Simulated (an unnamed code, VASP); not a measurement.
## AgCl (Chlorargyrite): VASP beside the unnamed code

Wanted: the spread between two codes on one cell, functional and k mesh. The cell is taken from a series of runs on this material, whose earlier steps may have relaxed, scaled, displaced or heated it; both programs get it as it stands.

Calculated with the unnamed code; plane waves, with VASP 6.6.1 beside it; PBE.

## 1. Set-up

It takes space group Fm-3m (No. 225, cubic). The conventional cell has a = 5.600 Å, b = 5.600 Å, c = 5.600 Å, α = 90.00°, β = 90.00°, γ = 90.00°. Nearest to Ag lie 6 Cl at 2.80 Å. Cl has 6 Ag at 2.80 Å nearest. Farther neighbours and most contacts between anions are not listed.

## 2. The unnamed code: zone-centre phonons, PBE

The unnamed code runs on its default PAW (the set named soft_2) files.

Second derivatives magnify differences that forces hide, and they need a tight electronic threshold.

The input, input.yaml:

```yaml
crystal:
  lattice:
    - [-2.79995375, 0.0, 2.79995375]
    - [0.0, 2.79995375, 2.79995375]
    - [-2.79995375, 2.79995375, 0.0]
  atoms:
    - { symbol: Ag, position: [0.0, 0.0, 0.0] }
    - { symbol: Cl, position: [0.5, 0.5, 0.5] }
kpoints:
  mp_grid: { grid: [8, 8, 8] }
hamiltonian:
  xc: pbe
scf:
  occupations: { method: fixed }
output:
  eigenvalues: true
phonons:
  method: dfpt
  dielectric: true
  rigid_motions: translations
```

Started as:

```bash
> dft run input.yaml --threads 4 --pin off --max-ram 8192MiB --backend cpu --events-out ev --progress --plain --runs-dir out
```

Numbers of over 12 decimals in the logs are rounded to 6 here.

Log:

```text
Engine: dft, aarch64-unknown-linux-gnu
Pseudopotentials: kind: paw
Pseudopotential: Ag, paw, valence charge 19, recommended cutoff 420 eV (normal), Ag.paw
Pseudopotential: Cl, paw, valence charge 7, recommended cutoff 420 eV (normal), Cl.paw
Functional definition: PBE
  parameter kappa = 0.804
  parameter beta = 0.066725
  exchange = pbe_x(kappa = kappa, mu = beta*pi^2/3)
  correlation = pbe_c(beta = beta)
Crystal: 2 atoms, lattice volume = 43.902 Å³
Basis set: ecut = 420 eV, 869 PW (Γ), exchange–correlation on 54×54×54 points (8 copies of the dense FFT grid, shifted against one another)
Bands: 17, of which v1, the nominal top of the filled ones, is band 13 counted from 1 (12 counted from 0)
Symmetry: 48 space group operations
k-points: 59 of 512 (irreducible under 8 space group operations, time reversal used)
Non-local potential: Ag, projectors of the file, l = 0: 3, l = 1: 2, l = 2: 2, l = 3: 1
Non-local potential: Cl, projectors of the file, l = 0: 2, l = 1: 2, l = 2: 2
PAW form: soft (Blöchl's): semilocal exchange-correlation on the pseudo side does not see the compensation charge
PAW one-centre angular grid: Ag, 590 points (default); XC on 64 Gauss nodes
PAW one-centre angular grid: Cl, 110 points (default); XC on 64 Gauss nodes
Initial density: superposition of atomic densities (neutral atoms: chi_scale 0, normalization atom), corrected by the library's trained network
Initial wavefunctions: pseudopotential atomic-orbital guess
Functional: x = pbe(κ = 0.804, μ = 0.219515), c = pbe(β = 0.066725)
SCF iter   1: F=—  HF=-8670.897588 eV  |F-HF|=—  |Δ(HF+E_count)|=         —  Δρ=4.44e-4  dr2=4.54e-5  ethr=1.77e-3  ⟨swp⟩=4.8  Hψ=4155  notcnv=0  defer=101
preconditioner: auto → none  [insulator: Δε(μ)=0.917 eV  Ē_g=10.807 eV  n_scr=14 (ndim 8)  ℏωp=23.8 eV  f_vac=0.038  ε∞_Penn≈5.8]
SCF iter   2: F=—  HF=-8670.898314 eV  |F-HF|=—  |Δ(HF+E_count)|=   7.26e-4  Δρ=1.94e-4  dr2=9.83e-6  ethr=1.75e-7  ⟨swp⟩=3.0  Hψ=2775  notcnv=0  defer=114
SCF iter   3: F=—  HF=-8670.898335 eV  |F-HF|=—  |Δ(HF+E_count)|=   2.08e-5  Δρ=9.61e-5  dr2=1.59e-6  ethr=3.78e-8  ⟨swp⟩=2.0  Hψ=1530  notcnv=0  defer=61
SCF iter   4: F=—  HF=-8670.898351 eV  |F-HF|=—  |Δ(HF+E_count)|=   1.62e-5  Δρ=1.87e-5  dr2=9.56e-8  ethr=6.10e-9  ⟨swp⟩=2.0  Hψ=1534  notcnv=0  defer=2
SCF iter   5: F=—  HF=-8670.898351 eV  |F-HF|=—  |Δ(HF+E_count)|=   1.98e-7  Δρ=1.65e-5  dr2=1.00e-7  ethr=3.68e-10  ⟨swp⟩=2.0  Hψ=1770  notcnv=0  defer=2
SCF iter   6: F=—  HF=-8670.898351 eV  |F-HF|=—  |Δ(HF+E_count)|=   1.58e-8  Δρ=6.00e-6  dr2=1.32e-8  ethr=3.68e-10  ⟨swp⟩=2.6  Hψ=1589  notcnv=0  defer=2
SCF iter   7: F=—  HF=-8670.898351 eV  |F-HF|=—  |Δ(HF+E_count)|=  7.89e-10  Δρ=1.15e-6  dr2=4.86e-10  ethr=5.06e-11  ⟨swp⟩=2.1  Hψ=1472  notcnv=0  defer=2
SCF iter   8: F=-8670.898351 eV  HF=-8670.898351 eV  |F-HF|=7.28e-12  |Δ(HF+E_count)|=  5.46e-11  Δρ=1.49e-7  dr2=8.09e-12  ethr=1.00e-12  ⟨swp⟩=8.1  Hψ=5664  notcnv=0
SCF 1 converged in 8 iterations: F = -8670.898351 eV  dr2 = 8.09e-12
  greatest PAW one-centre occupation: 1.000 electrons in one spin orbital (limit 2), on the Ag atom at site 0 (counted from 0), in its partial waves of l = 0
DFPT response loops at Γ: preconditioner auto → none (the input reference at scf.mixing.eps_inf says where Resta's filter doesn't serve); β = 0.50; Broyden in place of MSR1
── the response to a field inside a basis, on 8×8×8 k-points: an SCF that follows is theirs, and a resumed run solves both again ──
Bands: 14, of which v1, the nominal top of the filled ones, is band 13 counted from 1 (12 counted from 0)
k-points: 60 of 512 (irreducible under 12 space group operations)
Initial density: handed on by an earlier stage of this run
Initial wavefunctions: pseudopotential atomic-orbital guess (no wavefunctions were taken with the density)
Eigensolver: Dense (60 Hₖ)
SCF iter   1: F=—  HF=-8670.894713 eV  |F-HF|=—  |Δ(HF+E_count)|=         —  Δρ=3.96e-4  dr2=7.61e-6  ethr=1.00e-1
preconditioner: auto → none  [insulator: Δε(μ)=1.173 eV  Ē_g=7.686 eV  n_scr=14 (ndim 8)  ℏωp=23.8 eV  f_vac=0.039  ε∞_Penn≈10.6]
SCF iter   2: F=—  HF=-8670.894724 eV  |F-HF|=—  |Δ(HF+E_count)|=   1.16e-5  Δρ=1.98e-4  dr2=2.95e-6  ethr=2.93e-8
SCF iter   3: F=—  HF=-8670.894729 eV  |F-HF|=—  |Δ(HF+E_count)|=   4.99e-6  Δρ=7.73e-5  dr2=1.84e-6  ethr=1.13e-8
SCF iter   4: F=-8670.894729 eV  HF=-8670.894729 eV  |F-HF|=2.62e-9  |Δ(HF+E_count)|=   3.58e-7  Δρ=1.01e-5  dr2=2.16e-8  ethr=7.07e-9
SCF 1 converged in 4 iterations: F = -8670.894729 eV  dr2 = 2.16e-8
DFPT response loops at Γ: mixed as the last ones told, above
SCF converged after 8 iterations
Free energy (F): -8670.898351 eV
Harris-Foulkes:  -8670.898351 eV  (|F-HF|=7.28e-12)
Internal energy: -8670.898351 eV  (E = F + TS)
E sigma→0 (E₀):  -8670.898351 eV
Fermi energy:    7.621253 eV
--- Per-component energies (eV) ---
  E_band       = -368.102368
  E_kinetic    = 688.889466
  E_local      = -3254.562054  (includes V_loc(G=0)·N_el)
  E_nonlocal   = 112.658795
  E_hartree    = 1426.350252
  E_xc         = -289.815770
  E_vxc        = -353.933782  (∫ρ·V_xc dr)
  E_paw        = -4564.876106  (= ΣΔE_a)
  E_vpaw       = -413.855900  (= ΣTr[D̂ρ^β])
  E_aug_tail   = 0.000406  (compensation charges beyond the density's cutoff)
  E_ewald      = -2789.543339
  E_smearing   = -0.000000  (= −TS)
  E_closure    = -0.000000  (closes the sum)
  Σ components = -8670.898351   (vs F -8670.898351, Δ=0.00e0)
--- Band table (eV; the first three rows and the last of 59) ---
  k-point 0: bands = [... 9 lower, 5.3314, 5.4214, 5.4214, 5.4214, 8.5417, 18.3370, 18.3370, 18.3370]
  k-point 1: bands = [... 9 lower, 5.3429, 5.5662, 6.1403, 6.1403, 9.2361, 17.0515, 18.0225, 18.0225]
  k-point 2: bands = [... 9 lower, 5.4597, 5.7066, 6.8640, 6.8640, 10.5319, 15.4106, 16.7520, 16.7520]
  k-point 58: bands = [... 9 lower, 5.5073, 5.7437, 5.7437, 5.8101, 10.0453, 15.6306, 16.1668, 18.9961]
--- Phonons (Γ-DFPT): 2 representative perturbations + reference, on 59 of 512 k-points (Σ response iterations 6) ---
  k mesh reduced under 8 symmetry operations, with k and −k counted as one. Each operation leaves every solved perturbation unchanged. A smaller set is not considered because the run solves the response to a homogeneous field
  ASR residual: 1.567e-4 → 0.000e0 eV/Å²; symmetrization residual: 6.531e-6 eV/Å²
  ASR residual per site (eV/Å²): 1.57e-4 3.96e-5
  Γ frequencies (cm⁻¹): 0.00 0.00 0.00 94.89 94.89 94.89
  ε∞ (high-frequency dielectric tensor):
        5.001671     0.000000    -0.000000
        0.000000     5.001671    -0.000000
       -0.000000    -0.000000     5.001671
  ε⁰ (static dielectric tensor: ions relaxed, cell fixed):
       14.863375    -0.000000     0.000000
       -0.000000    14.863375     0.000000
        0.000000     0.000000    14.863375
  ε⁰ − ε∞ (ionic part):
        9.861705    -0.000000     0.000000
       -0.000000     9.861705     0.000000
        0.000000     0.000000     9.861705
  softest optical mode at Γ: 94.89 cm⁻¹; the repairs (sum rule, projections) moved no ω² at Γ by more than (0.83 cm⁻¹)²
  Born effective charges Z* (e; rows j = field, columns β = displacement):
    site 0:
         1.45393   -0.00000    0.00000
         0.00000    1.45393   -0.00000
         0.00000   -0.00000    1.45393
    site 1:
        -1.45393    0.00000   -0.00000
        -0.00000   -1.45393    0.00000
        -0.00000    0.00000   -1.45393
  Z* charge neutrality: 4.714e-4 e pre-enforcement
  solved inside a basis spanned on kpoints, on 8×8×8 k-points, its susceptibility summed on 12×12×12: ε∞ is read to err by 1.2e-2, Z* by 2.0e-2 e (field_mesh: kpoints solves on kpoints); Z* is corrected for what the basis lacks
  optical modes at Γ without the LO–TO term, one row a degenerate level:
      ω (cm⁻¹)  modes    IR ((D/Å)²/amu)
         94.89      3             5.4836
  optical modes at Γ + LO–TO along q̂ = [1.0000, 0.0000, 0.0000]:
      ω (cm⁻¹)  modes    IR ((D/Å)²/amu)
         94.89      2             3.6557
        163.58      1             1.8279
  optical modes at Γ + LO–TO along q̂ = [0.0000, 1.0000, 0.0000]:
      ω (cm⁻¹)  modes    IR ((D/Å)²/amu)
         94.89      2             3.6557
        163.58      1             1.8279
  optical modes at Γ + LO–TO along q̂ = [0.0000, 0.0000, 1.0000]:
      ω (cm⁻¹)  modes    IR ((D/Å)²/amu)
         94.89      2             3.6557
        163.58      1             1.8279
```

Wall time 14 s (4 threads of Arm Neoverse V1, shared host); peak memory 0.51 GiB.

[end of part 1 of 2]

[Lines on the potential files, build, host, timing and source positions are cut from VASP's logs without a mark.]

[Logs are printed without paths, hosts, clocks, repeated set-up lines and the standing remarks that a program may print on its own settings, such as how far it seeks lower states.]

[Hosts, paths, dates, database ids (printed as entryN), source tags and the programs' standing remarks are cut or masked in the printed files.]

[VASP runs that did not converge can be left out without a line of their own.]
